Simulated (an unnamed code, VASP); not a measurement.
## BPO4 in two plane-wave programs

One calculation is typed for both programs; each brings its own data sets and cutoff. How far apart do they land?

Method: plane waves, with VASP 6.6.1 beside it; relaxation of cell and atoms at PBEsol with D3(BJ) and relaxation of cell and atoms at r2SCAN, in the unnamed code.

The database entry behind the starting cell is an old determination (1934), so it need not match the best structure at ambient conditions.

## Step 1: Starting point

The structure is tetragonal, space group I-4 (No. 82). Conventional cell: a = 4.332 Å, b = 4.332 Å, c = 6.640 Å, α = 90.00°, β = 90.00°, γ = 90.00°. Nearest to P lie 4 O at 1.54 Å. Nearest to O lie 1 B at 1.44 Å and 1 P at 1.54 Å. Nearest to B lie 4 O at 1.44 Å. Farther neighbours and most contacts between anions are not listed.

## Step 2: unnamed code: relaxation of cell and atoms, PBEsol with D3(BJ)

The unnamed code runs on its default PAW (the set named soft_2) files.

The relaxed volume is the usual yardstick between codes: its relative difference is about their pressure difference at one cell divided by the bulk modulus.

The input, input.yaml:

```yaml
crystal:
  lattice:
    - [-2.166, 2.166, 3.32]
    - [2.166, -2.166, 3.32]
    - [2.166, 2.166, -3.32]
  atoms:
    - { symbol: P, position: [0.0, 0.0, 0.0] }
    - { symbol: O, position: [0.007, 0.609, 0.878] }
    - { symbol: O, position: [0.871, 0.993, 0.602] }
    - { symbol: O, position: [0.731, 0.129, 0.122] }
    - { symbol: O, position: [0.391, 0.269, 0.398] }
    - { symbol: B, position: [0.75, 0.25, 0.5] }
hamiltonian:
  xc: pbesol
  pseudopotentials: { kind: paw }
  dispersion: d3bj
kpoints:
  mp_grid: { grid: [8, 8, 8] }
scf:
  occupations: { method: gaussian, width: 0.03 }
relax:
  f_tol: 0.01
  max_steps: 60
  cell: { stress_tol: 0.05 }
output:
  forces: true
  stress: true
```

Command:

```console
> dft run input.yaml --threads 4 --pin off --max-ram 9216MiB --backend cpu --events-out ev --progress --plain --runs-dir out
```

Numbers of over 12 decimals in the logs are rounded to 6 here.

The program printed:

```text
Engine: dft, aarch64-unknown-linux-gnu
Pseudopotentials: kind: paw
Pseudopotential: P, paw, valence charge 5, recommended cutoff 420 eV (normal), P.paw
Pseudopotential: O, paw, valence charge 6, recommended cutoff 420 eV (normal), O.paw
Pseudopotential: B, paw, valence charge 3, recommended cutoff 420 eV (normal), B.paw
Functional definition: PBEsol
  exchange = pbesol_x
  correlation = pbesol_c
Crystal: 6 atoms, lattice volume = 62.304 Å³
Basis set: ecut = 420 eV, 1227 PW (Γ), exchange–correlation on 64×64×64 points (8 copies of the dense FFT grid, shifted against one another)
Bands: 22, of which v1, the nominal top of the filled ones, is band 16 counted from 1 (15 counted from 0)
Symmetry: 4 space group operations
Space group: I-4 (ITA 82), of the structure as read, at distance tolerance 4.0e-5 Å
k-points: 78 of 512 (time reversal used)
Non-local potential: P, projectors of the file, l = 0: 2, l = 1: 2, l = 2: 2
Non-local potential: O, projectors of the file, l = 0: 2, l = 1: 2, l = 2: 1
Non-local potential: B, projectors of the file, l = 0: 2, l = 1: 2, l = 2: 1
PAW form: soft (Blöchl's): semilocal exchange-correlation on the pseudo side does not see the compensation charge
PAW frozen core: P, regenerated for the run's functional, and the local potential with it (the file was generated under x = pbe(κ = 0.804, μ = 0.219515), c = pbe(β = 0.066725))
PAW frozen core: O, regenerated for the run's functional, and the local potential with it (the file was generated under x = pbe(κ = 0.804, μ = 0.219515), c = pbe(β = 0.066725))
PAW frozen core: B, regenerated for the run's functional, and the local potential with it (the file was generated under x = pbe(κ = 0.804, μ = 0.219515), c = pbe(β = 0.066725))
PAW one-centre angular grid: P, 110 points (default); XC on 64 Gauss nodes
PAW one-centre angular grid: O, 110 points (default); XC on 64 Gauss nodes
PAW one-centre angular grid: B, 110 points (default); XC on 64 Gauss nodes
Initial density: superposition of atomic densities (neutral atoms: chi_scale 0, normalization atom), corrected by the library's trained network
Initial wavefunctions: pseudopotential atomic-orbital guess
Functional: x = pbesol(κ = 0.804, μ = 0.123457), c = pbesol(β = 0.046)
SCF iter   1: F=—  HF=-3140.671026 eV  |F-HF|=—  |Δ(HF+E_count)|=         —  Δρ=1.14e-2  dr2=5.59e-2  ethr=1.77e-3  ⟨swp⟩=7.3  Hψ=11032  notcnv=0
preconditioner: auto → none  [insulator: Δε(μ)=7.291 eV  Ē_g=17.972 eV  σ=0.030 eV  W_gap=1.00  n_scr=14 (ndim 8)  ℏωp=26.6 eV  f_vac=0.129  D(μ)=0.00/eV (n_scr^D=0)  ε∞_Penn≈3.2]
SCF iter   2: F=—  HF=-3140.657068 eV  |F-HF|=—  |Δ(HF+E_count)|=   1.40e-2  Δρ=3.65e-3  dr2=4.79e-3  ethr=1.75e-4  ⟨swp⟩=3.2  Hψ=4064  notcnv=0  defer=136
SCF iter   3: F=—  HF=-3140.655771 eV  |F-HF|=—  |Δ(HF+E_count)|=   1.30e-3  Δρ=9.52e-4  dr2=1.96e-4  ethr=1.50e-5  ⟨swp⟩=2.1  Hψ=2948  notcnv=0  defer=136
SCF iter   4: F=—  HF=-3140.655958 eV  |F-HF|=—  |Δ(HF+E_count)|=   1.87e-4  Δρ=2.26e-4  dr2=4.33e-5  ethr=6.13e-7  ⟨swp⟩=2.2  Hψ=2833  notcnv=0  defer=136
SCF iter   5: F=—  HF=-3140.655955 eV  |F-HF|=—  |Δ(HF+E_count)|=   3.01e-6  Δρ=6.72e-5  dr2=1.29e-6  ethr=1.35e-7  ⟨swp⟩=2.1  Hψ=2465  notcnv=0  defer=136
SCF iter   6: F=-3140.655956 eV  HF=-3140.655956 eV  |F-HF|=9.28e-8  |Δ(HF+E_count)|=   6.64e-7  Δρ=1.45e-5  dr2=4.19e-8  ethr=3.13e-10  ⟨swp⟩=6.0  Hψ=7010  notcnv=0
SCF 1 converged in 6 iterations: F = -3140.655956 eV  dr2 = 4.19e-8
  greatest PAW one-centre occupation: 0.865 electrons in one spin orbital (limit 2), on the O atom at site 3 (counted from 0), in its partial waves of l = 0
relax step   1: F+E_penalty+E_count = -3140.65595607 eV  Δ(F+E_penalty+E_count) = +0.000e0 eV  max|allowed force component| = 9.622e-1 eV/Å  Δτ_max = 0.0000 Å  P = +2.886 GPa  Ω = 62.304 Å³  (6 SCF iters, dr2 threshold 1.00e-7 eV, accepted)
[... from here on, the SCF cycles and remarks between the steps are left out ...]
relax step   2: F+E_penalty+E_count = -3140.70314263 eV  Δ(F+E_penalty+E_count) = -4.719e-2 eV  max|allowed force component| = 4.715e-1 eV/Å  Δτ_max = 0.0119 Å  P = +0.820 GPa  Ω = 62.847 Å³  energy of the carried Pulay correction = -2.779e-3 eV  (5 SCF iters, dr2 threshold 6.00e-7 eV, accepted)
relax step   3: F+E_penalty+E_count = -3140.71775536 eV  Δ(F+E_penalty+E_count) = -1.461e-2 eV  max|allowed force component| = 7.964e-2 eV/Å  Δτ_max = 0.0128 Å  P = -0.049 GPa  Ω = 62.927 Å³  energy of the carried Pulay correction = -3.183e-3 eV  (5 SCF iters, dr2 threshold 6.00e-7 eV, accepted)
relax step   4: F+E_penalty+E_count = -3140.72118523 eV  Δ(F+E_penalty+E_count) = -3.430e-3 eV  max|allowed force component| = 9.844e-2 eV/Å  Δτ_max = 0.0064 Å  P = -0.047 GPa  Ω = 62.724 Å³  energy of the carried Pulay correction = -2.152e-3 eV  (4 SCF iters, dr2 threshold 6.00e-7 eV, accepted)
relax step   5: F+E_penalty+E_count = -3140.72726824 eV  Δ(F+E_penalty+E_count) = -6.083e-3 eV  max|allowed force component| = 5.687e-3 eV/Å  Δτ_max = 0.0155 Å  P = +0.110 GPa  Ω = 62.054 Å³  energy of the carried Pulay correction = +1.283e-3 eV  (5 SCF iters, dr2 threshold 6.00e-7 eV, accepted)
relax step   6: F+E_penalty+E_count = -3140.72688268 eV  Δ(F+E_penalty+E_count) = +3.856e-4 eV  max|allowed force component| = 9.959e-4 eV/Å  Δτ_max = 0.0015 Å  P = +0.024 GPa  Ω = 62.138 Å³  energy of the carried Pulay correction = +8.531e-4 eV  (4 SCF iters, dr2 threshold 4.93e-8 eV, accepted)
relax step   7: F+E_penalty+E_count = -3140.72673259 eV  Δ(F+E_penalty+E_count) = +1.501e-4 eV  max|allowed force component| = 6.446e-4 eV/Å  Δτ_max = 0.0007 Å  P = +0.008 GPa  Ω = 62.170 Å³  energy of the carried Pulay correction = +6.866e-4 eV  (4 SCF iters, dr2 threshold 7.96e-9 eV, accepted)
relax step   8: F+E_penalty+E_count = -3140.72603796 eV  Δ(F+E_penalty+E_count) = +6.946e-4 eV  max|allowed force component| = 6.117e-4 eV/Å  Δτ_max = 0.0000 Å  P = -0.001 GPa  Ω = 62.170 Å³  stress off target by 2.43e-2 GPa  SCF on the basis re-selected at this cell (its energy is not comparable with the rows above)  (4 SCF iters)
basis re-selected at this cell: Δ(F+E_penalty+E_count) = +6.946e-4 eV, ΔP = -0.009 GPa vs the last step (what re-selecting the basis moved, of the pressure what is left beyond the Pulay correction that the steps carried, after the strain that the cell walked since its last selection, with what the two solves' SCF thresholds leave and, on support functions, any second-order correction that the steps lacked; it is no m [...]
SCF converged after 4 iterations
Free energy (F): -3140.726038 eV
Harris-Foulkes:  -3140.726038 eV  (|F-HF|=1.35e-9)
Internal energy: -3140.726038 eV  (E = F + TS)
E sigma→0 (E₀):  -3140.726038 eV
Fermi energy:    6.669842 eV
--- Per-component energies (eV) ---
  E_band       = -139.277349
  E_kinetic    = 838.186951
  E_local      = -1949.543022  (includes V_loc(G=0)·N_el)
  E_nonlocal   = 235.753089
  E_hartree    = 684.246265
  E_xc         = -385.961558
  E_vxc        = -474.753769  (∫ρ·V_xc dr)
  E_paw        = -1242.468047  (= ΣΔE_a)
  E_vpaw       = -157.423362  (= ΣTr[D̂ρ^β])
  E_aug_tail   = 0.010118  (compensation charges beyond the density's cutoff)
  E_ewald      = -1320.580419
  E_disp       = -0.571373  (pairwise vdW)
  E_core_change = 0.201959  (= ΣΔE_core)
  E_smearing   = -0.000000  (= −TS)
  E_closure    = -0.000000  (closes the sum)
  Σ components = -3140.726038   (vs F -3140.726038, Δ=0.00e0)
--- Forces (eV/Å), atoms counted from 1 ---
  atom   1  P      0.00000000    -0.00000000    -0.00000000
  atom   2  O      0.00024868     0.00061165    -0.00025633
  atom   3  O     -0.00061165     0.00024868     0.00025633
  atom   4  O     -0.00024868    -0.00061165    -0.00025633
  atom   5  O      0.00061165    -0.00024868     0.00025633
  atom   6  B     -0.00000000     0.00000000     0.00000000
  max |Σ_I F_I| component: 9.71e-17 eV/Å
--- Stress (GPa, compression-positive) ---
       -0.012935       0.000014       0.000000
       -0.000014      -0.012935       0.000000
        0.000000       0.000000       0.024276
  P = ⅓ Tr σ = -0.0005 GPa (-0.005 kbar)
--- Relaxed structure (7 steps of the walk, 7 accepted, 1 SCFs on fresh bases) ---
  F+E_penalty+E_count = -3140.72603796 eV   max|allowed force component| = 6.117e-4 eV/Å   (the final SCF, on the basis selected at the relaxed cell)
  cell:  # Å, volume = 62.1703 Å³
    - [-2.161749, 2.161749, 3.325923]
    - [2.161749, -2.161749, 3.325923]
    - [2.161749, 2.161749, -3.325923]
  atoms:
    - { symbol: P, position: [-1.2560488420156644e-19, 0, 0] }
    - { symbol: O, position: [0.017759, 0.613319, 0.885081] }
    - { symbol: O, position: [0.867322, 0.982241, 0.595560] }
    - { symbol: O, position: [0.728238, 0.132678, 0.114919] }
    - { symbol: O, position: [0.386681, 0.271762, 0.404440] }
    - { symbol: B, position: [0.75, 0.250000, 0.500000] }
```

Run time: 31 s. Hardware: 4 threads of Arm Neoverse N1, shared host; peak memory 0.43 GiB; 2 min of CPU time.

[end of part 1 of 2]

[Lines on the potential files, build, host, timing and source positions are cut from VASP's logs without a mark.]

[Logs are printed without paths, hosts, clocks, repeated set-up lines and the standing remarks that a program may print on its own settings, such as how far it seeks lower states.]

[Hosts, paths, dates, database ids (printed as entryN), source tags and the programs' standing remarks are cut or masked in the printed files.]
